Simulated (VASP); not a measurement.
**CaF2 (Fluorite): how numerical settings change the zone-centre modes**

How far do the zone-centre frequencies of CaF2 (Fluorite) depend on the numerical settings? The starting structure is a measured crystal structure from the Crystallography Open Database.

Program: VASP 6.6.1. Level of theory: Kohn-Sham DFT with plane waves and PAW; LDA. Results are calculated unless marked as measured.

## (1) Set-up

The structure is cubic, space group Fm-3m (No. 225). The conventional cell has a = 5.462 Å, b = 5.462 Å, c = 5.462 Å, α = 90.00°, β = 90.00°, γ = 90.00°. Nearest to Ca lie 8 F at 2.37 Å. Nearest to F lie 4 Ca at 2.37 Å. Farther neighbours and most contacts between anions are not listed.

## (2) Reference modes

The cell comes from a relaxation at this level, not shown (37.99 Å³).

The input, INCAR:

```
SYSTEM = CaF2
PREC = Accurate
ENCUT = 520
EDIFF = 1E-08
NELM = 100
ISMEAR = 0
SIGMA = 0.03
LREAL = .FALSE.
ALGO = Normal
GGA = CA
NBANDS = 18
LORBIT = 11
LWAVE = .FALSE.
LCHARG = .FALSE.
KPAR = 4
IBRION = 8
LEPSILON = .TRUE.
ISIF = 2
```

The input, POSCAR:

```
CaF2
1.0
    0.0000000000      2.6682843244      2.6682843244
    2.6682843244      0.0000000000      2.6682843244
    2.6682843244      2.6682843244      0.0000000000
Ca F
1 2
Direct
    0.0000000000      0.0000000000      0.0000000000
    0.7500000000      0.7500000000      0.7500000000
    0.2500000000      0.2500000000      0.2500000000
```

The input, KPOINTS:

```
Automatic mesh
0
Gamma
10 10 10
0 0 0
```

PAW data sets: Ca_sv and F (LDA family, release 64).

Run with:

```bash
$ mpirun -np 4 vasp_std
```

The log of the run:

```text
[banner, memory and clock lines left out]
running    4 mpi-ranks, on    1 nodes
 distrk:  each k-point on    1 cores,    4 groups
 distr:  one band on    1 cores,    1 groups

 POSCAR found type information on POSCAR CaF
 POSCAR found :  2 types and       3 ions
 LDA part: xc-table for (Slater(with rela. corr.)+CA(PZ))
 , standard interpolation
 POSCAR, INCAR and KPOINTS ok, starting setup
 FFT: planning ... GRIDC
 FFT: planning ... GRID_SOFT
 FFT: planning ... GRID
 WAVECAR not read
 entering main loop
       N       E                     dE             d eps       ncg     rms          rms(c)
DAV:   1     0.212613067412E+03    0.21261E+03   -0.13759E+04  1692   0.137E+03
DAV:   2    -0.960101972974E+01   -0.22221E+03   -0.21618E+03  2084   0.361E+02
DAV:   3    -0.199263979434E+02   -0.10325E+02   -0.10298E+02  1794   0.838E+01
DAV:   4    -0.202845558297E+02   -0.35816E+00   -0.35776E+00  2862   0.127E+01
DAV:   5    -0.202874502457E+02   -0.28944E-02   -0.28943E-02  1862   0.115E+00    0.770E+00
DAV:   6    -0.190688414891E+02    0.12186E+01   -0.53098E+00  1730   0.164E+01    0.303E+00
DAV:   7    -0.190268556916E+02    0.41986E-01   -0.15552E-01  1976   0.373E+00    0.165E+00
DAV:   8    -0.190066369484E+02    0.20219E-01   -0.31033E-02  2098   0.195E+00    0.168E-01
DAV:   9    -0.190070629573E+02   -0.42601E-03   -0.42871E-03  2360   0.506E-01    0.112E-01
DAV:  10    -0.190072014825E+02   -0.13853E-03   -0.37289E-04  1910   0.167E-01    0.218E-02
DAV:  11    -0.190072073912E+02   -0.59087E-05   -0.23181E-05  1978   0.524E-02    0.943E-03
DAV:  12    -0.190072067004E+02    0.69071E-06   -0.78638E-06  2678   0.265E-02    0.323E-03
DAV:  13    -0.190072068163E+02   -0.11588E-06   -0.12731E-06  1886   0.110E-02    0.228E-03
DAV:  14    -0.190072067329E+02    0.83390E-07   -0.44415E-07  1882   0.486E-03    0.271E-04
DAV:  15    -0.190072067333E+02   -0.33015E-09   -0.47261E-09  1148   0.779E-04
   1 F= -.19007207E+02 E0= -.19007207E+02  d E =-.240562E-39
 Linear response reoptimize wavefunctions to high precision
DAV:   1    -0.190072067332E+02    0.90040E-10   -0.13730E-09  1386   0.373E-04
DAV:   2    -0.190072067333E+02   -0.76398E-10   -0.39951E-10   886   0.141E-04
 Linear response G [H, r] |phi>, progress :
  Direction:   1
       N       E                     dE             d eps       ncg     rms
RMM:   1    -0.812000739799E+02   -0.81200E+02    0.54742E+02  3135   0.151E+02
RMM:   2    -0.819846651468E+02   -0.78459E+00   -0.12481E+01  2807   0.294E+01
RMM:   3    -0.827285206819E+02   -0.74386E+00   -0.39507E+00  3612   0.853E+00
RMM:   4    -0.828865386395E+02   -0.15802E+00   -0.75123E-01  4047   0.313E+00
RMM:   5    -0.829172842216E+02   -0.30746E-01   -0.13075E-01  3995   0.116E+00
RMM:   6    -0.829216655209E+02   -0.43813E-02   -0.28532E-02  4064   0.502E-01
RMM:   7    -0.829227345174E+02   -0.10690E-02   -0.59128E-03  4047   0.221E-01
RMM:   8    -0.829229324530E+02   -0.19794E-03   -0.59300E-03  3921   0.101E-01
RMM:   9    -0.829229864418E+02   -0.53989E-04    0.12418E-02  3932   0.470E-02
RMM:  10    -0.829229680323E+02    0.18410E-04    0.66045E-03  3972   0.227E-02
RMM:  11    -0.829229899463E+02   -0.21914E-04    0.88691E-03  3968   0.108E-02
RMM:  12    -0.829229841519E+02    0.57943E-05    0.25565E-03  3896   0.536E-03
RMM:  13    -0.829229879176E+02   -0.37657E-05    0.30913E-03  3768   0.265E-03
RMM:  14    -0.829229866321E+02    0.12854E-05    0.82302E-04  3506   0.136E-03
RMM:  15    -0.829229872901E+02   -0.65802E-06    0.91079E-04  3214   0.696E-04
RMM:  16    -0.829229870279E+02    0.26227E-06    0.23419E-04  2863   0.366E-04
RMM:  17    -0.829229871912E+02   -0.16334E-06    0.25616E-04  2561   0.206E-04
RMM:  18    -0.829229870782E+02    0.11307E-06    0.66905E-05  2288   0.129E-04
RMM:  19    -0.829229870291E+02    0.49106E-07    0.68731E-05  2061   0.920E-05
RMM:  20    -0.829229870132E+02    0.15835E-07    0.10732E-05  1867   0.752E-05
RMM:  21    -0.829229870068E+02    0.63964E-08    0.13504E-05  1725   0.674E-05
RMM:  22    -0.829229869990E+02    0.77773E-08    0.28603E-06  1640   0.646E-05
RMM:  23    -0.829229870003E+02   -0.12884E-08   -0.25636E-06  1582   0.632E-05
RMM:  24    -0.829229869999E+02    0.46924E-09    0.20037E-06  1550   0.624E-05
 Linear response G [H, r] |phi>, progress :
  Direction:   2
       N       E                     dE             d eps       ncg     rms
RMM:   1    -0.809123270463E+02   -0.80912E+02    0.56803E+02  3144   0.150E+02
RMM:   2    -0.809570049891E+02   -0.44678E-01   -0.13136E+01  2802   0.295E+01
RMM:   3    -0.816355377648E+02   -0.67853E+00   -0.37419E+00  3603   0.835E+00
RMM:   4    -0.817941953411E+02   -0.15866E+00   -0.73162E-01  4022   0.313E+00
RMM:   5    -0.818249754065E+02   -0.30780E-01   -0.13410E-01  3984   0.122E+00
RMM:   6    -0.818295068631E+02   -0.45315E-02   -0.28778E-02  4041   0.534E-01
RMM:   7    -0.818305966604E+02   -0.10898E-02   -0.84853E-03  4040   0.241E-01
RMM:   8    -0.818308558814E+02   -0.25922E-03    0.54124E-03  3941   0.114E-01
RMM:   9    -0.818308872375E+02   -0.31356E-04   -0.63349E-04  3932   0.546E-02
RMM:  10    -0.818308667809E+02    0.20457E-04    0.33990E-03  3969   0.265E-02
RMM:  11    -0.818308933302E+02   -0.26549E-04    0.57737E-03  3963   0.130E-02
RMM:  12    -0.818308942002E+02   -0.87002E-06    0.21969E-03  3925   0.657E-03
[...]
RMM:  18    -0.151318275170E+00    0.15866E-06   -0.14026E-08  5989   0.754E-05    0.908E-06
 change of polarisation eV/A/(eV/A) component  2 :     0.000     0.285    -0.002
 dielectric tensor                  component  2 :     0.000     2.359    -0.009
 Linear response to external field, progress :
  Direction:   3
       N       E                     dE             d eps       ncg     rms          rms(c)
RMM:   1    -0.150733555930E+00   -0.15073E+00   -0.20566E-01  7836   0.361E+00
RMM:   2    -0.153250337031E+00   -0.25168E-02   -0.23087E-02  6796   0.787E-01    0.683E-01
RMM:   3    -0.145936753389E+00    0.73136E-02   -0.93819E-03  6640   0.706E-01    0.335E-01
RMM:   4    -0.148230119950E+00   -0.22934E-02   -0.46654E-03  7196   0.533E-01    0.101E-01
RMM:   5    -0.150844295995E+00   -0.26142E-02   -0.18079E-03  7661   0.239E-01    0.205E-02
RMM:   6    -0.151245360957E+00   -0.40106E-03   -0.41891E-04  8250   0.903E-02    0.114E-02
RMM:   7    -0.151331021325E+00   -0.85660E-04   -0.69229E-05  8095   0.383E-02    0.331E-03
RMM:   8    -0.151300055778E+00    0.30966E-04   -0.30188E-05  8429   0.177E-02    0.300E-03
RMM:   9    -0.151303728168E+00   -0.36724E-05   -0.96214E-06  8742   0.814E-03    0.315E-03
RMM:  10    -0.151301396559E+00    0.23316E-05   -0.56417E-06  8434   0.442E-03    0.567E-03
RMM:  11    -0.151314400550E+00   -0.13004E-04   -0.24324E-06  7563   0.385E-03    0.104E-03
RMM:  12    -0.151317935043E+00   -0.35345E-05   -0.18543E-06  8229   0.187E-03    0.895E-04
RMM:  13    -0.151318748850E+00   -0.81381E-06   -0.99481E-07  8440   0.704E-04    0.982E-04
RMM:  14    -0.151319037625E+00   -0.28878E-06   -0.46049E-07  7581   0.405E-04    0.633E-04
RMM:  15    -0.151319026271E+00    0.11354E-07   -0.20740E-07  7983   0.229E-04    0.414E-04
RMM:  16    -0.151318712633E+00    0.31364E-06   -0.73187E-08  7474   0.150E-04    0.225E-04
RMM:  17    -0.151318389296E+00    0.32334E-06   -0.31531E-08  6953   0.122E-04    0.741E-05
RMM:  18    -0.151318260157E+00    0.12914E-06   -0.14606E-08  6016   0.761E-05    0.980E-06
 change of polarisation eV/A/(eV/A) component  3 :    -0.001    -0.001     0.285
 dielectric tensor                  component  3 :    -0.003    -0.003     2.359
 Linear response DOF=           2
 Linear response progress:
  Degree of freedom:   1/  2
       N       E                     dE             d eps       ncg     rms          rms(c)
RMM:   1    -0.440759582724E+00   -0.44076E+00    0.23069E-01  4350   0.944E+00
RMM:   2    -0.403462500970E+00    0.37297E-01   -0.48176E-02  5724   0.197E+00    0.215E-01
RMM:   3    -0.404287041067E+00   -0.82454E-03   -0.19995E-02  7475   0.585E-01    0.156E-01
RMM:   4    -0.404608680930E+00   -0.32164E-03   -0.33478E-03  8127   0.246E-01    0.808E-02
RMM:   5    -0.404379328444E+00    0.22935E-03   -0.37459E-04  7710   0.112E-01    0.847E-03
RMM:   6    -0.404455225957E+00   -0.75898E-04   -0.17159E-04  8542   0.526E-02    0.108E-02
RMM:   7    -0.404445374488E+00    0.98515E-05   -0.31232E-05  8592   0.224E-02    0.764E-03
RMM:   8    -0.404416273418E+00    0.29101E-04   -0.12130E-05  8335   0.123E-02    0.284E-03
RMM:   9    -0.404404684782E+00    0.11589E-04   -0.71215E-06  8505   0.689E-03    0.905E-04
RMM:  10    -0.404403818421E+00    0.86636E-06   -0.94757E-06  8925   0.404E-03    0.901E-04
RMM:  11    -0.404400027874E+00    0.37905E-05   -0.69686E-06  8125   0.277E-03    0.199E-04
RMM:  12    -0.404399341624E+00    0.68625E-06   -0.58607E-06  8817   0.183E-03    0.564E-05
RMM:  13    -0.404399516642E+00   -0.17502E-06   -0.39976E-06  9152   0.122E-03    0.569E-05
RMM:  14    -0.404399420882E+00    0.95760E-07   -0.28777E-06  8850   0.907E-04    0.975E-05
[...]
RMM:  21    -0.404400707346E+00    0.24189E-07   -0.37770E-07  8170   0.177E-04    0.608E-06
RMM:  22    -0.404400739211E+00   -0.31866E-07   -0.29473E-07  7852   0.144E-04    0.572E-06
RMM:  23    -0.404400737260E+00    0.19508E-08   -0.22533E-07  7228   0.117E-04    0.893E-06
RMM:  24    -0.404400742693E+00   -0.54324E-08   -0.17659E-07  6623   0.962E-05    0.104E-05
RMM:  25    -0.404400744524E+00   -0.18314E-08   -0.14145E-07  5958   0.797E-05    0.121E-05
RMM:  26    -0.404400742173E+00    0.23510E-08   -0.10835E-07  5513   0.664E-05    0.138E-05
RMM:  27    -0.404400754471E+00   -0.12298E-07   -0.90522E-08  6851   0.560E-05    0.140E-05
RMM:  28    -0.404400759797E+00   -0.53255E-08   -0.69982E-08  5669   0.467E-05    0.146E-05
 first order change of Fermi-energy  -0.48823E-05
 force on displaced ion       1 direction 1 :  -5.720   0.000   0.000
 Born effective charge ion    1 direction 1 :   2.377   0.000   0.000
 Linear response progress:
  Degree of freedom:   2/  2
       N       E                     dE             d eps       ncg     rms          rms(c)
RMM:   1    -0.535366684418E+00   -0.53537E+00    0.48877E-01 12279   0.449E+00
RMM:   2    -0.522232479714E+00    0.13134E-01   -0.14497E-02 10288   0.921E-01    0.891E-02
RMM:   3    -0.523526929370E+00   -0.12944E-02   -0.14198E-03 12532   0.206E-01    0.459E-02
RMM:   4    -0.525170730918E+00   -0.16438E-02   -0.61423E-04 12283   0.131E-01    0.993E-03
RMM:   5    -0.525314491493E+00   -0.14376E-03   -0.19211E-04 14678   0.498E-02    0.380E-03
RMM:   6    -0.525291394191E+00    0.23097E-04   -0.27485E-05 15101   0.192E-02    0.150E-03
RMM:   7    -0.525279950681E+00    0.11444E-04   -0.48751E-06 15083   0.782E-03    0.478E-04
RMM:   8    -0.525281142307E+00   -0.11916E-05   -0.97311E-07 15362   0.338E-03    0.122E-04
RMM:   9    -0.525281793349E+00   -0.65104E-06    0.31679E-07 15710   0.148E-03    0.584E-05
RMM:  10    -0.525281609135E+00    0.18421E-06    0.35990E-07 15730   0.691E-04    0.504E-05
RMM:  11    -0.525281666804E+00   -0.57669E-07   -0.65600E-07 15704   0.332E-04    0.152E-05
RMM:  12    -0.525281549989E+00    0.11682E-06   -0.16095E-07 16038   0.162E-04    0.606E-06
RMM:  13    -0.525281541844E+00    0.81444E-08   -0.16193E-07 16132   0.778E-05    0.672E-06
RMM:  14    -0.525281587906E+00   -0.46062E-07   -0.28420E-08 15966   0.374E-05    0.344E-06
RMM:  15    -0.525281604989E+00   -0.17083E-07   -0.61575E-09 16017   0.192E-05    0.814E-07
RMM:  16    -0.525281597864E+00    0.71250E-08    0.60695E-09 15446   0.981E-06    0.173E-06
 first order change of Fermi-energy   0.56713E-04
 force on displaced ion       2 direction 1 :  -5.460   0.000   0.000
 Born effective charge ion    2 direction 1 :  -1.189   0.000   0.000
 Born effective charges drift removed
 Linear response finished
```

Elapsed: 4.5 min, on 4 MPI ranks of AMD EPYC 7R43, shared host; peak memory 1.9 GiB.

The logs omit lines about the potential files and the build; timing stands in the text.

[end of part 1 of 3]

[Lines on the potential files, build, host, timing and source positions are cut from VASP's logs without a mark.]

[Logs are printed without paths, hosts, clocks, repeated set-up lines and the standing remarks that a program may print on its own settings, such as how far it seeks lower states.]

[Hosts, paths, dates, database ids (printed as entryN), source tags and the programs' standing remarks are cut or masked in the printed files.]
